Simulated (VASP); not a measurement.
# Na16S7 (a cell with a defect) in VASP: single point with PBE

Aim: the single point of Na16S7 (a cell with a defect) with PBE.

Everything below comes from runs of VASP 6.6.1. Logs are shortened: lines on timing, memory, paths and dates and some standing lists are left out, and cuts for length are marked.

### Step 1. The cell of the first run

The cell holds a defect, 23 atoms: a = 9.287 Å, b = 9.287 Å, c = 9.287 Å, α = 60.00°, β = 60.00°, γ = 60.00°.

### Step 2. Single point, PBE

INCAR

```
ALGO = Normal
EDIFF = 1E-6
ENCUT = 520
GGA = PE
ISIF = 2
ISMEAR = -1
LASPH = T
LCHARG = F
LREAL = Auto
LWAVE = F
NBANDS = 94
NELM = 100
PREC = Accurate
SIGMA = 0.01
```

KPOINTS

```
k-points
0
Gamma
  2 2 2
```

POSCAR

```
Na16S7
1.0
    0.0000000000      6.5672405646      6.5672405646
    6.5672405646      0.0000000000      6.5672405646
    6.5672405646      6.5672405646      0.0000000000
Na S
16 7
Direct
    0.1230836060      0.1237781650      0.1243729176
    0.3711931600      0.3713815609      0.3722543250
    0.1228679771      0.1239069940      0.6295120321
    0.3709217992      0.3717300343      0.8855559350
    0.1234706542      0.6289368328      0.1242116669
    0.3709130743      0.8853917105      0.3721822484
    0.1146490044      0.6285262298      0.6286629040
    0.3708646325      0.8764299924      0.8764931852
    0.6282405362      0.1239625800      0.1239885486
    0.8846716214      0.3718611855      0.3720567889
    0.6278773038      0.1152578577      0.6286611659
    0.8756918670      0.3715934184      0.8768854427
    0.6273419801      0.6283498375      0.1161043775
    0.8754836692      0.8763132367      0.3717869684
    0.6277465817      0.6280550123      0.6287870417
    0.8755869832      0.8761903507      0.8770161466
   -0.0005517073      0.0001471850      0.0005454158
   -0.0007409076      0.0002332263      0.5005882039
   -0.0006897782      0.5002524553      0.0007135906
   -0.0002925268      0.5001011358      0.5005573672
    0.4992460611      0.0002368925      0.0004223772
    0.4994479069     -0.0000970349      0.5004357537
    0.4995616866      0.5000399633      0.0004503980
```

Potentials or basis: VASP PAW PBE potentials, release 64 (Na_pv, S).

On the command line:

```
$ cat potpaw_PBE.64/Na_pv/POTCAR potpaw_PBE.64/S/POTCAR > POTCAR
$ mpirun -np 1 vasp_std > vasp.out
```

OUTCAR:

```text
EDIFF = 1E-6
   ENCUT = 520
   GGA = PE
   ISIF = 2
   ISMEAR = -1
   LASPH = T
   LREAL = Auto
   NELM = 100
   PREC = Accurate

 ion  position               nearest neighbor table
   1  0.123  0.124  0.124-
   2  0.371  0.371  0.372-
   3  0.123  0.124  0.630-
   4  0.371  0.372  0.886-
   5  0.123  0.629  0.124-
   6  0.371  0.885  0.372-
[... 15 lines left out ...]
  22  0.499  1.000  0.500-
  23  0.500  0.500  0.000-

  LATTYP: Found a face centered cubic cell.
 ALAT       =    13.1344811292

  Lattice vectors:

 A1 = (   0.0000000000,   6.5672405646,   6.5672405646)
 A2 = (   6.5672405646,   0.0000000000,   6.5672405646)
 A3 = (   6.5672405646,   6.5672405646,   0.0000000000)

Analysis of symmetry for initial positions (statically):
=====================================================================
 Subroutine PRICEL returns:
 Original cell was already a primitive cell.

 Routine SETGRP: Setting up the symmetry group for a
 face centered cubic supercell.

 Subroutine GETGRP returns: Found  1 space group operations
 (whereof  1 operations were pure point group operations)
 out of a pool of 48 trial point group operations.

The static configuration has the point symmetry C_1 .

Analysis of symmetry for dynamics (positions and initial velocities):
=====================================================================
 Subroutine PRICEL returns:
 Original cell was already a primitive cell.

 Routine SETGRP: Setting up the symmetry group for a
 face centered cubic supercell.

 Subroutine GETGRP returns: Found  1 space group operations
 (whereof  1 operations were pure point group operations)
 out of a pool of 48 trial point group operations.

The dynamic configuration has the point symmetry C_1 .

 Subroutine INISYM returns: Found  1 space group operations
 (whereof  1 operations are pure point group operations),
 and found     1 'primitive' translations

----------------------------------------------------------------------------------------

                                     Primitive cell

  volume of cell :     566.4724

  direct lattice vectors                    reciprocal lattice vectors
     0.000000000  6.567240565  6.567240565    -0.076135478  0.076135478  0.076135478
     6.567240565  0.000000000  6.567240565     0.076135478 -0.076135478  0.076135478
     6.567240565  6.567240565  0.000000000     0.076135478  0.076135478 -0.076135478

  length of vectors
     9.287480674  9.287480674  9.287480674     0.131870516  0.131870516  0.131870516

  position of ions in fractional coordinates (direct lattice)
     0.123083606  0.123778165  0.124372918
     0.371193160  0.371381561  0.372254325
     0.122867977  0.123906994  0.629512032
     0.370921799  0.371730034  0.885555935
     0.123470654  0.628936833  0.124211667
     0.370913074  0.885391711  0.372182248
[... 15 lines left out ...]
     0.499447907  0.999902965  0.500435754
     0.499561687  0.500039963  0.000450398

  ion indices of the primitive-cell ions
   primitive index   ion index
                 1           1
                 2           2
                 3           3
                 4           4
                 5           5
                 6           6
[... 15 lines left out ...]
                22          22
                23          23

----------------------------------------------------------------------------------------

 KPOINTS: k-points

Automatic generation of k-mesh.
 Grid dimensions read from file:
 generate k-points for:    2    2    2

 Generating k-lattice:

  Cartesian coordinates                     Fractional coordinates (reciprocal lattice)
    -0.038067739  0.038067739  0.038067739     0.500000000  0.000000000  0.000000000
     0.038067739 -0.038067739  0.038067739     0.000000000  0.500000000  0.000000000
     0.038067739  0.038067739 -0.038067739     0.000000000  0.000000000  0.500000000

  Length of vectors
     0.065935258  0.065935258  0.065935258

  Shift w.r.t. Gamma in fractional coordinates (k-lattice)
     0.000000000  0.000000000  0.000000000

 Subroutine IBZKPT returns following result:
 ===========================================

 Found      8 irreducible k-points:

 Following reciprocal coordinates:
            Coordinates               Weight
  0.000000  0.000000  0.000000      1.000000
  0.500000  0.000000  0.000000      1.000000
  0.000000  0.500000  0.000000      1.000000
  0.000000  0.000000  0.500000      1.000000
  0.500000  0.500000  0.500000      1.000000
  0.500000  0.500000  0.000000      1.000000
  0.000000  0.500000  0.500000      1.000000
  0.500000  0.000000  0.500000      1.000000
   k-points           NKPTS =      8   k-points in BZ     NKDIM =      8   number of bands    NBANDS=     94
   number of dos      NEDOS =    301   number of ions     NIONS =     23
   total plane-waves  NPLWV = 343000
   dimension x,y,z NGX =    70 NGY =   70 NGZ =   70
   dimension x,y,z NGXF=   140 NGYF=  140 NGZF=  140
   ions per type =              16   7
   NGX,Y,Z   is equivalent  to a cutoff of  12.53, 12.53, 12.53 a.u.
   NGXF,Y,Z  is equivalent  to a cutoff of  25.06, 25.06, 25.06 a.u.
 SYSTEM =  unknown system
   PREC   = accura    normal or accurate (medium, high low for compatibility)
   ISTART =      0    job   : 0-new  1-cont  2-samecut
   ICHARG =      2    charge: 1-file 2-atom 10-const
   ISPIN  =      1    spin polarized calculation?
   LNONCOLLINEAR =      F non collinear calculations
   LSORBIT =      F    spin-orbit coupling
   LASPH  =      T    aspherical Exc in radial PAW
   ENCUT  =  520.0 eV  38.22 Ry    6.18 a.u.  17.27 17.27 17.27*2*pi/ulx,y,z
   NELM   =    100;   NELMIN=  2; NELMDL= -5     # of ELM steps
   EDIFF  = 0.1E-05   stopping-criterion for ELM
   LREAL  =      T    real-space projection
   EDIFFG = 0.1E-04   stopping-criterion for IOM
   NSW    =      0    number of steps for IOM
   IBRION =     -1    ionic relax: 0-MD 1-quasi-New 2-CG
   NFREE  =      0    steps in history (QN), initial steepest desc. (CG)
   ISIF   =      2    stress and relaxation
   ISYM   =      2    0-nonsym 1-usesym 2-fastsym
   POTIM  = 0.5000    time-step for ionic-motion
   TEBEG  =    0.0;   TEEND  =   0.0 temperature during run
   PSTRESS=    0.0 pullay stress
   NELECT =     154.0000    total number of electrons
   NUPDOWN=      -1.0000    fix difference up-down
   EMIN   =  10.00;   EMAX   =-10.00  energy-range for DOS
   EFERMI =   0.00;   METHOD = LEGACY
   ISMEAR =    -1;   SIGMA  =   0.01  broadening in eV -4-tet -1-fermi 0-gaus
   EFERMI_NEDOS =   21; number of points for ismear=-14 and -15
   IALGO  =     38    algorithm
   IMIX   =      4    mixing-type and parameters
     AMIX     =   0.40;   BMIX     =  1.00
     AMIX_MAG =   1.60;   BMIX_MAG =  1.00
  volume/ion in A,a.u.               =      24.63       166.21
  Fermi-wavevector in a.u.,A,eV,Ry     =   1.060528  2.004107 15.302740  1.124720
  Thomas-Fermi vector in A             =   2.195912
   LORBIT       =      0    0 simple, 1 ext, 2 COOP (PROOUT), +10 PAW based schemes
   GGA     = PE    functional components
   LHFCALC =     F    Hartree Fock is set to
   AEXX    =    0.0000 exact exchange contribution
   IVDW    =     0    specifies the selected vdW correction
   LEPSILON=     F    determine dielectric tensor
   LRPA    =     F    only Hartree local field effects (RPA)
 non-spin polarized calculation
  energy-cutoff  :      520.00
  volume of cell :      566.47
 maximum number of plane-waves:     15353
 NGX is ok and might be reduce to    70
   NGX = 35   NGY = 35   NGZ = 35

 number of electron     154.0000023 magnetization

 Free energy of the ion-electron system (eV)
  ---------------------------------------------------
  ext. energy  EPLUGINS =         0.00000000
  ---------------------------------------------------
  free energy    TOTEN  =       -71.54038419 eV

  energy without entropy =      -71.54038419  energy(sigma->0) =      -71.54038419

 E-fermi :   2.5085     XC(G=0):  -7.6425

 val. band max:        2.2189705587   @ k =   0.5000   0.0000   0.5000
 cond. band min:       3.0245427093   @ k =   0.0000   0.5000   0.0000
 fundamental gap:      0.8055721505
 Fermi energy:         2.5084620121

 k-point     1 :       0.0000    0.0000    0.0000
  band No.  band energies     occupation
      1     -22.4804      2.00000
      2     -22.4709      2.00000
      3     -22.4709      2.00000
      4     -22.4643      2.00000
      5     -22.4642      2.00000
      6     -22.4642      2.00000
[... 81 lines left out ...]
     88       5.9224      0.00000
     89       5.9227      0.00000

 k-point     2 :       0.5000    0.0000    0.0000
  band No.  band energies     occupation
      1     -22.4701      2.00000
      2     -22.4636      2.00000
      3     -22.4628      2.00000
      4     -22.4628      2.00000
      5     -22.4600      2.00000
      6     -22.4599      2.00000
[... 541 lines left out ...]
     88       5.7463      0.00000
     89       5.8663      0.00000

 k-point     8 :       0.5000    0.0000    0.5000
  band No.  band energies     occupation
      1     -22.4730      2.00000
      2     -22.4695      2.00000
      3     -22.4662      2.00000
      4     -22.4633      2.00000
      5     -22.4630      2.00000
      6     -22.4628      2.00000
[... 81 lines left out ...]
     88       5.7463      0.00000
     89       5.8663      0.00000
 [bands above 89 left out]

------------------------ aborting loop because EDIFF is reached ----------------------------------------

  FORCE on cell =-STRESS in cart. coord.  units (eV):
  Direction    XX          YY          ZZ          XY          YZ          ZX
  --------------------------------------------------------------------------------------
  -------------------------------------------------------------------------------------
  Total        1.7167112      1.7210220      1.7179172     -0.0045243      0.0026653      0.0050431
  in kB        4.8554451      4.8676375      4.8588561     -0.0127962      0.0075384      0.0142637
  external PRESSURE =       4.8606462 kB  Pullay stress =       0.0000000 kB

 VOLUME and BASIS-vectors are now :
 -----------------------------------------------------------------------------
  energy-cutoff  :      520.00
  volume of cell :      566.47
      direct lattice vectors                 reciprocal lattice vectors
     0.000000000  6.567240565  6.567240565    -0.076135478  0.076135478  0.076135478
     6.567240565  0.000000000  6.567240565     0.076135478 -0.076135478  0.076135478
     6.567240565  6.567240565  0.000000000     0.076135478  0.076135478 -0.076135478

 POSITION                                       TOTAL-FORCE (eV/Angst)
 -----------------------------------------------------------------------------------
      1.62967      1.62511      1.62120         0.019086      0.017852      0.019198
      4.88364      4.88240      4.87667         0.076019      0.074338      0.076953
      4.94788      4.94106      1.62063        -0.020626     -0.017704      0.020634
      8.25690      8.25159      4.87717        -0.074399     -0.075057      0.076787
      4.94611      1.62659      4.94124        -0.018233      0.018236     -0.019894
      8.25879      4.88009      8.25046        -0.076759      0.074709     -0.075256
[... 15 lines left out ...]
      9.85309      6.56648      9.84660         0.003112      0.001130      0.002016
      3.28684      3.28370      6.56462         0.000866     -0.000856     -0.000862
 -----------------------------------------------------------------------------------
    total drift:                                0.004952     -0.000655     -0.004258

  FREE ENERGIE OF THE ION-ELECTRON SYSTEM (eV)
  ---------------------------------------------------
  free  energy   TOTEN  =       -71.5403841862 eV

  energy  without entropy=      -71.5403841862  energy(sigma->0) =      -71.54038419
```

It took 6.9 min on 1 thread of Intel Xeon 6975P-C (Granite Rapids), shared host; peak memory 0.79 GiB.

Results:

```
Free energy            : -71.5404 eV
Pressure               : 0.5 GPa
Largest force          : 0.131 eV/Å
Band gap on the k mesh : 0.81 eV
```

Forces on the atoms (eV/Å):
```
Na   0.019  0.018  0.019
Na   0.076  0.074  0.077
Na  -0.021 -0.018  0.021
Na  -0.074 -0.075  0.077
Na  -0.018  0.018 -0.020
Na  -0.077  0.075 -0.075
Na  -0.074  0.077  0.075
Na  -0.019  0.019  0.018
Na   0.019 -0.017 -0.020
Na   0.076 -0.074 -0.076
Na   0.076 -0.076  0.073
Na   0.017 -0.019  0.019
Na   0.074  0.075 -0.073
Na   0.019  0.021 -0.017
Na  -0.075 -0.075 -0.073
Na  -0.019 -0.021 -0.018
S    0.001 -0.001 -0.001
S   -0.001  0.001 -0.001
S   -0.003 -0.001  0.000
S    0.000 -0.005 -0.005
S    0.000  0.004 -0.001
S    0.003  0.001  0.002
S    0.001 -0.001 -0.001
```

Levels at points of the mesh, in eV from the valence-band top:
```tsv
k point	band 75	band 76	band 77	band 78	band 79	band 80
(0.00, 0.00, 0.00)	-2.44	-2.44	-1.00	0.83	1.48	1.48
(0.50, 0.00, 0.00)	-2.47	-2.47	-0.22	0.81	1.71	1.71
(0.00, 0.50, 0.00)	-2.47	-2.47	-0.22	0.81	1.71	1.71
(0.00, 0.00, 0.50)	-2.47	-2.47	-0.22	0.81	1.71	1.71
(0.50, 0.50, 0.50)	-2.47	-2.47	-0.22	0.81	1.71	1.71
(0.50, 0.50, 0.00)	-2.53	-2.50	0.00	0.84	1.68	1.68
(0.00, 0.50, 0.50)	-2.53	-2.50	0.00	0.84	1.68	1.68
(0.50, 0.00, 0.50)	-2.53	-2.50	0.00	0.84	1.68	1.68
```
